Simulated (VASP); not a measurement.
# HgPd (P4/mmm) in VASP: single point with r2SCAN

Aim: the single point of HgPd with r2SCAN.

All numbers are computed with VASP 6.6.1; they aren't measurements. Logs are shortened: lines on timing, memory, paths and dates and some standing lists are left out, and cuts for length are marked.

**1. The cell of the first run**

Symmetry: P4/mmm, No. 123, tetragonal system. Conventional cell: a = 2.999 Å, b = 2.999 Å, c = 3.680 Å, α = 90.00°, β = 90.00°, γ = 90.00°. Hg (site symmetry 4/mmm) has 8 Pd at 2.81 Å and 6 Hg at 3.00 to 3.68 Å within 3.7 Å. Pd (site symmetry 4/mmm) has 8 Hg at 2.81 Å and 6 Pd at 3.00 to 3.68 Å within 3.7 Å.

**2. Single point, r2SCAN**

The input, POSCAR:

```
HgPd
1.0
    4.2407123400      0.0000000000      0.0000000000
    0.0000000000      4.2407123400      0.0000000000
    0.0000000000      0.0000000000      3.6798970900
Hg Pd
2 2
Direct
    0.0000000000      0.0000000000      0.0000000000
    0.5000000000      0.5000000000      0.0000000000
    0.0000000000      0.5000000000      0.5000000000
    0.5000000000      0.0000000000      0.5000000000
```

The input, INCAR.step1:

```
ALGO = Normal
EDIFF = 1E-4
ENCUT = 520
GGA = PE
ISMEAR = -1
LASPH = True
LCHARG = False
LREAL = False
LWAVE = True
NBANDS = 30
NELM = 100
PREC = Accurate
SIGMA = 0.1482
```

The input, INCAR.step2:

```
ALGO = Normal
EDIFF = 1E-6
ENCUT = 520
ISIF = 2
ISMEAR = -1
ISTART = 1
LASPH = True
LCHARG = False
LMIXTAU = True
LREAL = False
LWAVE = False
METAGGA = R2SCAN
NBANDS = 30
NELM = 100
PREC = Accurate
SIGMA = 0.1482
```

The input, KPOINTS:

```
k-points
0
Gamma
  8 8 9
```

Potentials or basis: VASP PAW PBE potentials, release 64 (Hg, Pd).

Launch:

```console
cat potpaw_PBE.64/Hg/POTCAR potpaw_PBE.64/Pd/POTCAR > POTCAR
cp INCAR.step1 INCAR
mpirun -np 1 vasp_std > vasp.out
cp INCAR.step2 INCAR
mpirun -np 1 vasp_std > vasp.out
```

OUTCAR:

```text
EDIFF = 1E-6
   ENCUT = 520
   ISIF = 2
   ISMEAR = -1
   ISTART = 1
   LASPH = True
   LREAL = False
   METAGGA = R2SCAN
   NELM = 100
   PREC = Accurate

 ion  position               nearest neighbor table
   1  0.000  0.000  0.000-   3 2.81   4 2.81   3 2.81   4 2.81   3 2.81   3 2.81   4 2.81   4 2.81
                             2 3.00   2 3.00   2 3.00   2 3.00
   2  0.500  0.500  0.000-   3 2.81   4 2.81   3 2.81   4 2.81   4 2.81   4 2.81   3 2.81   3 2.81
                             1 3.00   1 3.00   1 3.00   1 3.00
   3  0.000  0.500  0.500-   1 2.81   2 2.81   1 2.81   2 2.81   1 2.81   1 2.81   2 2.81   2 2.81
                             4 3.00   4 3.00   4 3.00   4 3.00
   4  0.500  0.000  0.500-   1 2.81   2 2.81   1 2.81   2 2.81   2 2.81   2 2.81   1 2.81   1 2.81
                             3 3.00   3 3.00   3 3.00   3 3.00

  LATTYP: Found a simple tetragonal cell.
 ALAT       =     4.2407123400
 C/A-ratio  =     0.8677544702

  Lattice vectors:

 A1 = (   4.2407123400,   0.0000000000,   0.0000000000)
 A2 = (   0.0000000000,   4.2407123400,   0.0000000000)
 A3 = (   0.0000000000,   0.0000000000,   3.6798970900)

Analysis of symmetry for initial positions (statically):
=====================================================================
 Subroutine PRICEL returns following result:

  LATTYP: Found a simple tetragonal cell.
 ALAT       =     2.9986364527
 C/A-ratio  =     1.2271901406

  Lattice vectors:

 A1 = (   2.1203561700,  -2.1203561700,   0.0000000000)
 A2 = (   2.1203561700,   2.1203561700,   0.0000000000)
 A3 = (   0.0000000000,   0.0000000000,   3.6798970900)

   2 primitive cells build up your supercell.

 Routine SETGRP: Setting up the symmetry group for a
 simple tetragonal supercell.

 Subroutine GETGRP returns: Found 16 space group operations
 (whereof 16 operations were pure point group operations)
 out of a pool of 16 trial point group operations.

The static configuration has the point symmetry D_4h.

Analysis of symmetry for dynamics (positions and initial velocities):
=====================================================================
 Subroutine PRICEL returns following result:

  LATTYP: Found a simple tetragonal cell.
 ALAT       =     2.9986364527
 C/A-ratio  =     1.2271901406

  Lattice vectors:

 A1 = (   2.1203561700,  -2.1203561700,   0.0000000000)
 A2 = (   2.1203561700,   2.1203561700,   0.0000000000)
 A3 = (   0.0000000000,   0.0000000000,   3.6798970900)

   2 primitive cells build up your supercell.

 Routine SETGRP: Setting up the symmetry group for a
 simple tetragonal supercell.

 Subroutine GETGRP returns: Found 16 space group operations
 (whereof 16 operations were pure point group operations)
 out of a pool of 16 trial point group operations.

The dynamic configuration has the point symmetry D_4h.

 Subroutine INISYM returns: Found 16 space group operations
 (whereof 16 operations are pure point group operations),
 and found     2 'primitive' translations

----------------------------------------------------------------------------------------

                                     Primitive cell

  volume of cell :      33.0890

  direct lattice vectors                    reciprocal lattice vectors
     2.120356170 -2.120356170  0.000000000     0.235809440 -0.235809440  0.000000000
     2.120356170  2.120356170  0.000000000     0.235809440  0.235809440  0.000000000
     0.000000000  0.000000000  3.679897090     0.000000000  0.000000000  0.271746730

  length of vectors
     2.998636453  2.998636453  3.679897090     0.333484907  0.333484907  0.271746730

  position of ions in fractional coordinates (direct lattice)
     0.000000000  0.000000000  0.000000000
     0.500000000  0.500000000  0.500000000

  ion indices of the primitive-cell ions
   primitive index   ion index
                 1           1
                 2           3

----------------------------------------------------------------------------------------

 KPOINTS: k-points

Automatic generation of k-mesh.
 Grid dimensions read from file:
 generate k-points for:    8    8    9

 Generating k-lattice:

  Cartesian coordinates                     Fractional coordinates (reciprocal lattice)
     0.029476180  0.000000000  0.000000000     0.125000000  0.000000000  0.000000000
     0.000000000  0.029476180  0.000000000     0.000000000  0.125000000  0.000000000
     0.000000000  0.000000000  0.030194081     0.000000000  0.000000000  0.111111111

  Length of vectors
     0.029476180  0.029476180  0.030194081

  Shift w.r.t. Gamma in fractional coordinates (k-lattice)
     0.000000000  0.000000000  0.000000000

 Subroutine IBZKPT returns following result:
 ===========================================

 Found     75 irreducible k-points:

 Following reciprocal coordinates:
            Coordinates               Weight
  0.000000  0.000000  0.000000      1.000000
  0.125000  0.000000  0.000000      4.000000
  0.250000  0.000000  0.000000      4.000000
  0.375000  0.000000  0.000000      4.000000
  0.500000  0.000000  0.000000      2.000000
  0.125000  0.125000  0.000000      4.000000
[... 16 lines left out ...]
  0.375000  0.125000  0.111111     16.000000
  0.500000  0.125000  0.111111      8.000000
 [... further k-points ...]
   k-points           NKPTS =     75   k-points in BZ     NKDIM =     75   number of bands    NBANDS=     30
   number of dos      NEDOS =    301   number of ions     NIONS =      4
   total plane-waves  NPLWV =  28672
   dimension x,y,z NGX =    32 NGY =   32 NGZ =   28
   dimension x,y,z NGXF=    64 NGYF=   64 NGZF=   56
   ions per type =               2   2
   NGX,Y,Z   is equivalent  to a cutoff of  12.54, 12.54, 12.65 a.u.
   NGXF,Y,Z  is equivalent  to a cutoff of  25.09, 25.09, 25.30 a.u.
 SYSTEM =  unknown system
   PREC   = accura    normal or accurate (medium, high low for compatibility)
   ISTART =      1    job   : 0-new  1-cont  2-samecut
   ICHARG =      0    charge: 1-file 2-atom 10-const
   ISPIN  =      1    spin polarized calculation?
   LNONCOLLINEAR =      F non collinear calculations
   LSORBIT =      F    spin-orbit coupling
   LASPH  =      T    aspherical Exc in radial PAW
   ENCUT  =  520.0 eV  38.22 Ry    6.18 a.u.   7.88  7.88  6.84*2*pi/ulx,y,z
   NELM   =    100;   NELMIN=  2; NELMDL=  0     # of ELM steps
   EDIFF  = 0.1E-05   stopping-criterion for ELM
   LREAL  =      F    real-space projection
[... 7 lines left out ...]
   TEBEG  =    0.0;   TEEND  =   0.0 temperature during run
   PSTRESS=    0.0 pullay stress
   NELECT =      44.0000    total number of electrons
   NUPDOWN=      -1.0000    fix difference up-down
   EMIN   =  10.00;   EMAX   =-10.00  energy-range for DOS
   EFERMI =   0.00;   METHOD = LEGACY
   ISMEAR =    -1;   SIGMA  =   0.15  broadening in eV -4-tet -1-fermi 0-gaus
   EFERMI_NEDOS =   21; number of points for ismear=-14 and -15
   IALGO  =     38    algorithm
   IMIX   =      4    mixing-type and parameters
     AMIX     =   0.40;   BMIX     =  1.00
     AMIX_MAG =   1.60;   BMIX_MAG =  1.00
  volume/ion in A,a.u.               =      16.54       111.65
  Fermi-wavevector in a.u.,A,eV,Ry     =   1.428854  2.700143 27.777990  2.041625
  Thomas-Fermi vector in A             =   2.548871
   LORBIT       =      0    0 simple, 1 ext, 2 COOP (PROOUT), +10 PAW based schemes
   METAGGA = R2SCAN    functional components
   LHFCALC =     F    Hartree Fock is set to
   AEXX    =    0.0000 exact exchange contribution
   IVDW    =     0    specifies the selected vdW correction
   LEPSILON=     F    determine dielectric tensor
   LRPA    =     F    only Hartree local field effects (RPA)
 non-spin polarized calculation
  energy-cutoff  :      520.00
  volume of cell :       66.18
 maximum number of plane-waves:      1802
 NGX is ok and might be reduce to    32
   NGX = 15   NGY = 15   NGZ = 13

 number of electron      44.0000001 magnetization

 Free energy of the ion-electron system (eV)
  ---------------------------------------------------
  ext. energy  EPLUGINS =         0.00000000
  ---------------------------------------------------
  free energy    TOTEN  =      -145.30765296 eV

  energy without entropy =     -145.23324727  energy(sigma->0) =     -145.27045012

 E-fermi :   7.2279     XC(G=0): -13.5898

 val. band max:        7.2023749400   @ k =   0.0000   0.0000   0.0000
 cond. band min:       7.2756003675   @ k =   0.5000   0.5000   0.2222
 fundamental gap:      0.0732254275
 Fermi energy:         7.2278538979

 k-point     1 :       0.0000    0.0000    0.0000
  band No.  band energies     occupation
      1      -3.0446      2.00000
      2      -2.1182      2.00000
      3      -2.0275      2.00000
      4      -1.6732      2.00000
      5      -1.4503      2.00000
      6      -1.4503      2.00000
[... 22 lines left out ...]
     29      16.2718      0.00000
     30      18.0617      0.00000

 k-point     2 :       0.1250    0.0000    0.0000
  band No.  band energies     occupation
      1      -2.8727      2.00000
      2      -2.0319      2.00000
      3      -1.9482      2.00000
      4      -1.6149      2.00000
      5      -1.4091      2.00000
      6      -1.3755      2.00000
[... 22 lines left out ...]
     29      16.9032      0.00000
     30      17.9999      0.00000

 k-point     3 :       0.2500    0.0000    0.0000
  band No.  band energies     occupation
      1      -2.3750      2.00000
      2      -1.7925      2.00000
      3      -1.7135      2.00000
      4      -1.4598      2.00000
      5      -1.2905      2.00000
      6      -1.1652      2.00000
[... 22 lines left out ...]
     29      17.2747      0.00000
     30      17.3603      0.00000

 k-point     4 :       0.3750    0.0000    0.0000
  band No.  band energies     occupation
      1      -1.6553      2.00000
      2      -1.4672      2.00000
      3      -1.3334      2.00000
      4      -1.2636      2.00000
      5      -1.1104      2.00000
      6      -1.0522      2.00000
[... 616 lines left out ...]
     29      16.8279      0.00000
     30      18.3724      0.00000

 k-point    23 :       0.3750    0.1250    0.1111
  band No.  band energies     occupation
      1      -1.7004      2.00000
      2      -1.3809      2.00000
      3      -1.1697      2.00000
      4      -1.1028      2.00000
      5      -1.0156      2.00000
      6      -0.9109      2.00000
[... 22 lines left out ...]
     29      18.8032      0.00000
     30      18.8926      0.00000

 k-point    24 :       0.5000    0.1250    0.1111
  band No.  band energies     occupation
      1      -1.2587      2.00000
      2      -1.2587      2.00000
      3      -1.0431      2.00000
      4      -1.0431      2.00000
      5      -0.8635      2.00000
      6      -0.8635      2.00000
[... 22 lines left out ...]
     29      19.3258      0.00000
     30      19.3258      0.00000

 [... further k-points ...]

------------------------ aborting loop because EDIFF is reached ----------------------------------------

  FORCE on cell =-STRESS in cart. coord.  units (eV):
  Direction    XX          YY          ZZ          XY          YZ          ZX
  --------------------------------------------------------------------------------------
  -------------------------------------------------------------------------------------
  Total        4.2681035      4.2681035      4.2642105      0.0000000      0.0000000      0.0000000
  in kB      103.3313775    103.3313775    103.2371274      0.0000000      0.0000000      0.0000000
  external PRESSURE =     103.2999608 kB  Pullay stress =       0.0000000 kB

 VOLUME and BASIS-vectors are now :
 -----------------------------------------------------------------------------
  energy-cutoff  :      520.00
  volume of cell :       66.18
      direct lattice vectors                 reciprocal lattice vectors
     4.240712340  0.000000000  0.000000000     0.235809440  0.000000000  0.000000000
     0.000000000  4.240712340  0.000000000     0.000000000  0.235809440  0.000000000
     0.000000000  0.000000000  3.679897090     0.000000000  0.000000000  0.271746730

 POSITION                                       TOTAL-FORCE (eV/Angst)
 -----------------------------------------------------------------------------------
      0.00000      0.00000      0.00000         0.000000      0.000000      0.000000
      2.12036      2.12036      0.00000        -0.000000     -0.000000     -0.000000
      0.00000      2.12036      1.83995         0.000000      0.000000      0.000000
      2.12036      0.00000      1.83995         0.000000      0.000000      0.000000
 -----------------------------------------------------------------------------------
    total drift:                                0.000000     -0.000000     -0.000000

  FREE ENERGIE OF THE ION-ELECTRON SYSTEM (eV)
  ---------------------------------------------------
  free  energy   TOTEN  =      -145.3076529626 eV

  energy  without entropy=     -145.2332472720  energy(sigma->0) =     -145.27045012
```

It took 7.2 min on 1 thread of Intel Xeon Platinum 8259CL at 2.50GHz (Skylake/Cascade Lake), shared host; peak memory 0.26 GiB.

Results:

```yaml
Free_energy: -145.3077 eV
Pressure: 10.3 GPa
Band_gap_on_the_k_mesh: zero (bands 22 and 23 overlap by 1.75 eV)
```

Caveat: the cell stands under pressure; the PAW data sets were made with another functional, which shifts forces and pressure a little; spin-orbit coupling is left out, which moves the levels of the heavy elements.
